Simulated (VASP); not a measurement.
# Co2Pd (P-3m1) in VASP: settings compared

The runs below take Co2Pd through single point, with PBEsol+D4, PBEsol, PBEsol+D3(BJ).

Everything below comes from runs of VASP 6.6.1. Logs are shortened: lines on timing, memory, paths and dates and some standing lists are left out, and cuts for length are marked.

## 1. The cell of the first run

The structure is trigonal, space group P-3m1 (No. 164). The conventional cell has a = 2.576 Å, b = 2.576 Å, c = 6.188 Å, α = 90.00°, β = 90.00°, γ = 120.00°. Pd (site symmetry -3m) has 6 Pd at 2.58 Å and 6 Co at 2.62 Å within 3.4 Å. Co (site symmetry 3m) has 9 Co at 2.39 to 2.58 Å and 3 Pd at 2.62 Å within 3.2 Å.

## 2. Single point, PBEsol+D4, collinear spin, ferromagnetic start

Input file INCAR:

```
SYSTEM = Co2Pd
ALGO = Fast
EDIFF = 1E-7
ENCUT = 520
GGA = PS
ISIF = 2
ISMEAR = -1
ISPIN = 2
IVDW = 13
LASPH = .TRUE.
LCHARG = .TRUE.
LELF = .TRUE.
LMAXMIX = 4
LORBIT = 11
LREAL = .FALSE.
LVHAR = .TRUE.
LWAVE = .FALSE.
MAGMOM = 0 2 2
NBANDS = 25
NELM = 150
PREC = Accurate
SIGMA = 0.05
```

Input file KPOINTS:

```
k-points
0
G
  12 12 4
  0 0 0
```

Input file POSCAR:

```
Co2Pd
1.0
    2.5757775507      0.0000000000      0.0000000000
   -1.2878887754      2.2306887934      0.0000000000
    0.0000000000      0.0000000000      6.1883815908
Pd Co
1 2
Direct
    0.0000000000      0.0000000000      0.0000000000
    0.6666666667      0.3333333333      0.3492513622
    0.3333333333      0.6666666667      0.6507486378
```

Potentials or basis: VASP PAW PBE potentials, release 64 (Pd, Co).

Started as:

```console
> cat potpaw_PBE.64/Pd/POTCAR potpaw_PBE.64/Co/POTCAR > POTCAR
> mpirun -np 1 vasp_std > vasp.out
```

OUTCAR:

```text
SYSTEM = Co2Pd
   EDIFF = 1E-7
   ENCUT = 520
   GGA = PS
   ISIF = 2
   ISMEAR = -1
   ISPIN = 2
   IVDW = 13
   LASPH = .TRUE.
   LORBIT = 11
   LREAL = .FALSE.
   NELM = 150
   PREC = Accurate

 ion  position               nearest neighbor table
   1  0.000  0.000  0.000-   2 2.62   3 2.62   2 2.62   3 2.62   2 2.62   3 2.62
   2  0.667  0.333  0.349-   3 2.39   3 2.39   3 2.39   1 2.62   1 2.62   1 2.62
   3  0.333  0.667  0.651-   2 2.39   2 2.39   2 2.39   1 2.62   1 2.62   1 2.62

  LATTYP: Found a hexagonal cell.
 ALAT       =     2.5757775507
 C/A-ratio  =     2.4025295155

  Lattice vectors:

 A1 = (   2.5757775507,   0.0000000000,   0.0000000000)
 A2 = (  -1.2878887754,   2.2306887934,   0.0000000000)
 A3 = (   0.0000000000,   0.0000000000,   6.1883815908)

Analysis of symmetry for initial positions (statically):
=====================================================================
 Subroutine PRICEL returns:
 Original cell was already a primitive cell.

 Routine SETGRP: Setting up the symmetry group for a
 hexagonal supercell.

 Subroutine GETGRP returns: Found 12 space group operations
 (whereof 12 operations were pure point group operations)
 out of a pool of 24 trial point group operations.

The static configuration has the point symmetry D_3d.

Analysis of symmetry for dynamics (positions and initial velocities):
=====================================================================
 Subroutine PRICEL returns:
 Original cell was already a primitive cell.

 Routine SETGRP: Setting up the symmetry group for a
 hexagonal supercell.

 Subroutine GETGRP returns: Found 12 space group operations
 (whereof 12 operations were pure point group operations)
 out of a pool of 24 trial point group operations.

The dynamic configuration has the point symmetry D_3d.

Analysis of structural, dynamic, and magnetic symmetry:
=====================================================================
 Subroutine PRICEL returns:
 Original cell was already a primitive cell.

 Routine SETGRP: Setting up the symmetry group for a
 hexagonal supercell.

 Subroutine GETGRP returns: Found 12 space group operations
 (whereof 12 operations were pure point group operations)
 out of a pool of 24 trial point group operations.

The overall configuration has the point symmetry D_3d.

 Subroutine INISYM returns: Found 12 space group operations
 (whereof 12 operations are pure point group operations),
 and found     1 'primitive' translations

----------------------------------------------------------------------------------------

                                     Primitive cell

  volume of cell :      35.5569

  direct lattice vectors                    reciprocal lattice vectors
     2.575777551  0.000000000  0.000000000     0.388232283  0.224146013  0.000000000
    -1.287888775  2.230688793  0.000000000     0.000000000  0.448292027  0.000000000
     0.000000000  0.000000000  6.188381591     0.000000000  0.000000000  0.161593138

  length of vectors
     2.575777551  2.575777551  6.188381591     0.448292027  0.448292027  0.161593138

  position of ions in fractional coordinates (direct lattice)
     0.000000000  0.000000000  0.000000000
     0.666666667  0.333333333  0.349251362
     0.333333333  0.666666667  0.650748638

  ion indices of the primitive-cell ions
   primitive index   ion index
                 1           1
                 2           2
                 3           3

----------------------------------------------------------------------------------------

 KPOINTS: k-points

Automatic generation of k-mesh.
 Grid dimensions read from file:
 generate k-points for:   12   12    4

 Generating k-lattice:

  Cartesian coordinates                     Fractional coordinates (reciprocal lattice)
     0.032352690  0.018678834  0.000000000     0.083333333  0.000000000  0.000000000
     0.000000000  0.037357669  0.000000000     0.000000000  0.083333333  0.000000000
     0.000000000  0.000000000  0.040398284     0.000000000  0.000000000  0.250000000

  Length of vectors
     0.037357669  0.037357669  0.040398284

  Shift w.r.t. Gamma in fractional coordinates (k-lattice)
     0.000000000  0.000000000  0.000000000

 Subroutine IBZKPT returns following result:
 ===========================================

 Found     69 irreducible k-points:

 Following reciprocal coordinates:
            Coordinates               Weight
  0.000000  0.000000  0.000000      1.000000
  0.083333 -0.000000  0.000000      6.000000
  0.166667  0.000000  0.000000      6.000000
  0.250000  0.000000  0.000000      6.000000
  0.333333  0.000000  0.000000      6.000000
  0.416667  0.000000  0.000000      6.000000
[... 16 lines left out ...]
  0.166667  0.000000  0.250000      6.000000
  0.000000  0.166667  0.250000      6.000000
 [... further k-points ...]
   k-points           NKPTS =     69   k-points in BZ     NKDIM =     69   number of bands    NBANDS=     25
[... 29 lines left out ...]
   NUPDOWN=      -1.0000    fix difference up-down
   EMIN   =  10.00;   EMAX   =-10.00  energy-range for DOS
   EFERMI =   0.00;   METHOD = LEGACY
   ISMEAR =    -1;   SIGMA  =   0.05  broadening in eV -4-tet -1-fermi 0-gaus
   EFERMI_NEDOS =   21; number of points for ismear=-14 and -15
   IALGO  =     68    algorithm
   IMIX   =      4    mixing-type and parameters
     AMIX     =   0.40;   BMIX     =  1.00
     AMIX_MAG =   1.60;   BMIX_MAG =  1.00
  volume/ion in A,a.u.               =      11.85        79.98
  Fermi-wavevector in a.u.,A,eV,Ry     =   1.511771  2.856833 31.095460  2.285452
  Thomas-Fermi vector in A             =   2.621784
   LORBIT       =     11    0 simple, 1 ext, 2 COOP (PROOUT), +10 PAW based schemes
   GGA     = PS    functional components
   LHFCALC =     F    Hartree Fock is set to
   AEXX    =    0.0000 exact exchange contribution
   IVDW    =    13    specifies the selected vdW correction
   LEPSILON=     F    determine dielectric tensor
   LRPA    =     F    only Hartree local field effects (RPA)
 spin polarized calculation
 RMM-DIIS sequential band-by-band and
  energy-cutoff  :      520.00
  volume of cell :       35.56
 maximum number of plane-waves:       972
   NGX =  9   NGY =  9   NGZ = 23

 number of electron      27.9999998 magnetization       3.6573736

 Free energy of the ion-electron system (eV)
  ---------------------------------------------------
  ext. energy  EPLUGINS =         0.00000000
  ---------------------------------------------------
  free energy    TOTEN  =       -21.19345652 eV

  energy without entropy =      -21.17502510  energy(sigma->0) =      -21.18424081

 E-fermi :  10.5862     XC(G=0): -13.6455

 val. band max:       10.5829128946   @ k =  -0.0833   0.4167   0.2500
 cond. band min:      10.5889715845   @ k =   0.1667   0.0000   0.2500
 fundamental gap:      0.0060586899
 Fermi energy:        10.5861617697

 spin component 1

 k-point     1 :       0.0000    0.0000    0.0000
  band No.  band energies     occupation
      1       1.8167      1.00000
      2       4.1065      1.00000
      3       5.1627      1.00000
      4       6.9502      1.00000
      5       6.9502      1.00000
      6       7.3571      1.00000
[... 17 lines left out ...]
     24      33.9203      0.00000
     25      34.1430      0.00000
[... 621 lines left out ...]
      3       5.3088      1.00000
      4       6.4980      1.00000
      5       6.8737      1.00000
      6       6.9580      1.00000
[... 17 lines left out ...]
     24      30.3536      0.00000
     25      30.9753      0.00000

 [... further k-points ...]

 spin component 2

 k-point     1 :       0.0000    0.0000    0.0000
  band No.  band energies     occupation
      1       1.8893      1.00000
      2       4.2406      1.00000
      3       5.6574      1.00000
      4       7.1395      1.00000
      5       7.1395      1.00000
      6       7.6733      1.00000
[... 17 lines left out ...]
     24      34.2448      0.00000
     25      34.2671      0.00000
[... 621 lines left out ...]
      3       5.6407      1.00000
      4       6.7189      1.00000
      5       7.5299      1.00000
      6       7.8828      1.00000
[... 17 lines left out ...]
     24      30.5202      0.00000
     25      31.1794      0.00000

 [... further k-points ...]

------------------------ aborting loop because EDIFF is reached ----------------------------------------

  DFT-D4 for vdW energy calculation

  Edisp (eV):   -0.78932

  FORCE on cell =-STRESS in cart. coord.  units (eV):
  Direction    XX          YY          ZZ          XY          YZ          ZX
  --------------------------------------------------------------------------------------
  -------------------------------------------------------------------------------------
  Total      -0.14141    -0.14141    -0.15287     0.00000    -0.00000    -0.00000
  in kB      -6.37201    -6.37201    -6.88824     0.00000    -0.00000    -0.00000
  external pressure =       -6.54 kB  Pullay stress =        0.00 kB

 VOLUME and BASIS-vectors are now :
 -----------------------------------------------------------------------------
  energy-cutoff  :      520.00
  volume of cell :       35.56
      direct lattice vectors                 reciprocal lattice vectors
     2.575777551  0.000000000  0.000000000     0.388232283  0.224146013  0.000000000
    -1.287888775  2.230688793  0.000000000     0.000000000  0.448292027  0.000000000
     0.000000000  0.000000000  6.188381591     0.000000000  0.000000000  0.161593138

 POSITION                                       TOTAL-FORCE (eV/Angst)
 -----------------------------------------------------------------------------------
      0.00000      0.00000      0.00000        -0.000000      0.000000      0.000000
      1.28789      0.74356      2.16130         0.000000      0.000000      0.022628
     -0.00000      1.48713      4.02708        -0.000000     -0.000000     -0.022628
 -----------------------------------------------------------------------------------
    total drift:                                0.000000      0.000000      0.000000

  FREE ENERGIE OF THE ION-ELECTRON SYSTEM (eV)
  ---------------------------------------------------
  free  energy   TOTEN  =       -21.9827775536 eV

  energy  without entropy=      -21.9643461334  energy(sigma->0) =      -21.97356184

 total charge

# of ion       s       p       d       tot
------------------------------------------
    1        0.581   0.664   8.542   9.787
    2        0.472   0.488   7.244   8.204
    3        0.472   0.488   7.244   8.204
--------------------------------------------------
tot          1.525   1.640  23.030  26.195

 magnetization (x)

# of ion       s       p       d       tot
------------------------------------------
    1       -0.011  -0.030   0.229   0.187
    2       -0.010  -0.032   1.784   1.742
    3       -0.010  -0.032   1.784   1.742
--------------------------------------------------
tot         -0.032  -0.094   3.798   3.672
```

It took 69 s on 1 thread of Intel Xeon 6975P-C (Granite Rapids), shared host; peak memory 0.23 GiB.

Results:

- Free energy: -21.9828 eV
- Pressure: -0.7 GPa
- Largest force: 0.023 eV/Å
- Net moment: 3.66 μB per cell
- Site moments: Pd +0.19; Co +1.74 μB
- Valence electrons inside the program's atomic spheres: Pd 9.79; Co 8.20
- Dispersion energy per atom: -0.263 eV

Forces on the atoms (eV/Å):
```
Pd   0.000  0.000  0.000
Co   0.000  0.000  0.023
Co   0.000  0.000 -0.023
```

Caveat: the PAW data sets were made with another functional, which shifts forces and pressure a little.

## 3. Single point, PBEsol, collinear spin, ferromagnetic start

This run uses another cell than the first one, of 12.02 Å³/atom.

Input file INCAR:

```
SYSTEM = Co2Pd
PREC     = Accurate       ! precision mode
ENCUT    = 520            ! plane-wave cutoff, eV
EDIFF    = 1E-7           ! SCF threshold, eV
ISMEAR   = -1             ! smearing method
SIGMA    = 0.05           ! smearing width, eV
LREAL    = .False.        ! projectors in reciprocal space
LASPH    = .True.         ! aspherical terms in the spheres
NELM     = 150            ! most SCF steps
ALGO     = Normal         ! electronic algorithm
ISIF     = 2              ! what is computed and relaxed
LWAVE    = .False.        ! write WAVECAR
LCHARG   = .False.        ! write CHGCAR
ISPIN    = 2              ! spin polarisation
MAGMOM   = 0 2 2          ! initial moments
LORBIT   = 11             ! projections on sites
LMAXMIX  = 4              ! l up to which the mixer works
GGA      = PS             ! functional
NBANDS   = 25             ! bands
```

Input file KPOINTS:

```
regular mesh
0
Gamma
  12 12 4
  0 0 0
```

Input file POSCAR:

```
Co2Pd
1.0
    2.5879864254      0.0000000000      0.0000000000
   -1.2939932127      2.2412619890      0.0000000000
    0.0000000000      0.0000000000      6.2178331821
Pd Co
1 2
Direct
    0.0000000000      0.0000000000      0.0000000000
    0.6666666667      0.3333333333      0.3494148374
    0.3333333333      0.6666666667      0.6505851626
```

Potentials or basis: VASP PAW PBE potentials, release 64 (Pd, Co).

Started as:

```console
> cat potpaw_PBE.64/Pd/POTCAR potpaw_PBE.64/Co/POTCAR > POTCAR
> mpirun -np 1 vasp_std > vasp.out
```

Wall time 60 s (1 thread of Intel Xeon 6975P-C (Granite Rapids), shared host); peak memory 0.23 GiB.

The run converged. Its results:

| Item | Value |
| --- | --- |
| Free energy | -21.1967 eV |
| Pressure | -0.6 GPa |
| Largest force | 0.021 eV/Å |
| Net moment | 3.68 μB per cell |
| Site moments | Pd +0.19; Co +1.75 μB |
| Valence electrons inside the program's atomic spheres | Pd 9.75; Co 8.18 |

Forces in eV/Å, atoms in the order of the input:
```
Pd   0.000  0.000  0.000
Co   0.000  0.000  0.021
Co   0.000  0.000 -0.021
```

Levels at points of the mesh, in eV from the Fermi level:
Spin up:
| k point | band 14 | band 15 | band 16 | band 17 | band 18 | band 19 |
| --- | --- | --- | --- | --- | --- | --- |
| (0.00, 0.00, 0.00) | -1.68 | -1.13 | -1.13 | -1.13 | -1.13 | 10.96 |
| (0.50, 0.00, 0.00) | -0.54 | 0.05 | 1.75 | 2.06 | 2.64 | 6.74 |
| (0.00, 0.00, 0.50) | -1.68 | -1.68 | -0.64 | -0.64 | 0.20 | 6.66 |
| (0.50, 0.00, 0.50) | -0.74 | -0.15 | 0.04 | 2.50 | 2.97 | 6.47 |
Spin down:
| k point | band 10 | band 11 | band 12 | band 13 | band 14 | band 15 |
| --- | --- | --- | --- | --- | --- | --- |
| (0.00, 0.00, 0.00) | -0.97 | -0.97 | -0.61 | -0.46 | -0.46 | 0.26 |
| (0.50, 0.00, 0.00) | -0.84 | 0.19 | 0.96 | 0.97 | 1.04 | 1.19 |
| (0.00, 0.00, 0.50) | -0.96 | -0.96 | -0.75 | -0.75 | 0.18 | 0.18 |
| (0.50, 0.00, 0.50) | -0.42 | 0.04 | 0.21 | 0.63 | 0.83 | 0.97 |

Caveat: the PAW data sets were made with another functional, which shifts forces and pressure a little.

## 4. Single point, PBEsol+D3(BJ), collinear spin, ferromagnetic start

This run uses another cell than the first one, of 12.69 Å³/atom.

Input file INCAR:

```
SYSTEM = Co2Pd
ALGO     = Normal         ! electronic algorithm
EDIFF    = 1E-6           ! SCF threshold, eV
ENCUT    = 520            ! plane-wave cutoff, eV
GGA      = PS             ! functional
ISIF     = 2              ! what is computed and relaxed
ISMEAR   = -1             ! smearing method
ISPIN    = 2              ! spin polarisation
IVDW     = 12             ! dispersion correction
LASPH    = .True.         ! aspherical terms in the spheres
LCHARG   = .True.         ! write CHGCAR
LELF     = .True.         ! ELF
LMAXMIX  = 4              ! l up to which the mixer works
LORBIT   = 11             ! projections on sites
LREAL    = .False.        ! projectors in reciprocal space
LVHAR    = .True.       
LWAVE    = .False.        ! write WAVECAR
MAGMOM   = 0 2 2          ! initial moments
NBANDS   = 25             ! bands
NELM     = 150            ! most SCF steps
PREC     = Accurate       ! precision mode
SIGMA    = 0.05           ! smearing width, eV
```

Input file KPOINTS:

```
k-points
0
Gamma
  12 12 4
  0 0 0
```

Input file POSCAR:

```
Co2Pd
1.0
    2.6379305253      0.0000000000      0.0000000000
   -1.3189652627      2.2845148484      0.0000000000
    0.0000000000      0.0000000000      6.3193440000
Pd Co
1 2
Direct
    0.0000000000      0.0000000000      0.0000000000
    0.6666666667      0.3333333333      0.3497780000
    0.3333333333      0.6666666667      0.6502220000
```

Started as:

```console
> cat potpaw_PBE.64/Pd/POTCAR potpaw_PBE.64/Co/POTCAR > POTCAR
> mpirun -np 1 vasp_std > vasp.out
```

Wall time 58 s (1 thread of Intel Xeon 6975P-C (Granite Rapids), shared host); peak memory 0.24 GiB.

It converged, with:

```yaml
Free_energy: -22.4409 eV
Pressure: -16.5 GPa
Largest_force: 0.064 eV/Å
Net_moment: 3.77 μB per cell
Site_moments: Pd +0.21; Co +1.80 μB
Valence_electrons_inside_the_program's_atomic_spheres: Pd 9.61; Co 8.08
Dispersion_energy_per_atom: -0.440 eV
```

Forces on the atoms (eV/Å):
```
Pd   0.000  0.000  0.000
Co   0.000  0.000  0.064
Co   0.000  0.000 -0.064
```

Stress tensor (GPa, compression positive):
```
-16.70   0.00   0.00
  0.00 -16.70   0.00
  0.00   0.00 -16.01
```

Levels at points of the mesh, in eV from the Fermi level:
Spin up:
```csv
k point,band 12,band 13,band 14,band 15,band 16,band 17,band 18,band 19,band 20,band 21
"(0.00, 0.00, 0.00)",-1.96,-1.69,-1.69,-1.19,-1.19,-1.09,-1.09,10.58,10.99,17.85
"(0.50, 0.00, 0.00)",-1.05,-0.63,-0.63,0.00,1.61,1.92,2.59,6.36,7.46,9.51
"(0.00, 0.00, 0.50)",-1.78,-1.78,-1.63,-1.63,-0.69,-0.69,0.29,6.24,16.38,17.75
"(0.50, 0.00, 0.50)",-1.10,-0.94,-0.81,-0.09,-0.01,2.34,2.77,6.02,9.60,11.19
```
Spin down:
| k point | band 9 | band 10 | band 11 | band 12 | band 13 | band 14 | band 15 | band 16 |
| --- | --- | --- | --- | --- | --- | --- | --- | --- |
| (0.00, 0.00, 0.00) | -1.40 | -0.87 | -0.87 | -0.52 | -0.42 | -0.42 | 0.27 | 0.27 |
| (0.50, 0.00, 0.00) | -0.83 | -0.73 | 0.16 | 0.91 | 0.92 | 0.98 | 1.12 | 2.44 |
| (0.00, 0.00, 0.50) | -0.88 | -0.88 | -0.85 | -0.68 | -0.68 | 0.21 | 0.21 | 0.38 |
| (0.50, 0.00, 0.50) | -0.51 | -0.38 | 0.10 | 0.18 | 0.63 | 0.79 | 0.91 | 1.04 |

Caveat: three body term missing; the cell stands under tension; the PAW data sets were made with another functional, which shifts forces and pressure a little.

## 5. Overview

| level | cell | gap on the mesh (eV) | pressure (GPa) | moment (μB) | largest force (eV/Å) |
| --- | --- | --- | --- | --- | --- |
| PBEsol+D4 | a = 2.576, b = 2.576, c = 6.188 Å, angles 90.0, 90.0, 120.0°, 3 atoms, atomic positions A | none | -0.7 | 3.66 | 0.02 |
| PBEsol | a = 2.588, b = 2.588, c = 6.218 Å, angles 90.0, 90.0, 120.0°, 3 atoms, atomic positions A | none | -0.6 | 3.68 | 0.02 |
| PBEsol+D3(BJ) | a = 2.638, b = 2.638, c = 6.319 Å, angles 90.0, 90.0, 120.0°, 3 atoms, atomic positions B | none | -16.5 | 3.77 | 0.06 |

Alike in all rows: task single point; potentials or basis VASP PAW PBE potentials, release 64 (Pd, Co); spin collinear, ferromagnetic start; k mesh 12 × 12 × 4; cutoff (eV) 520; smearing fermi-dirac 0.05 eV.

Caveats: the PAW data sets were made with another functional, which shifts forces and pressure a little; three body term missing (at least some runs); the cell stands under tension (at least some runs).

Absolute energies hang on the potentials; compare differences alone.
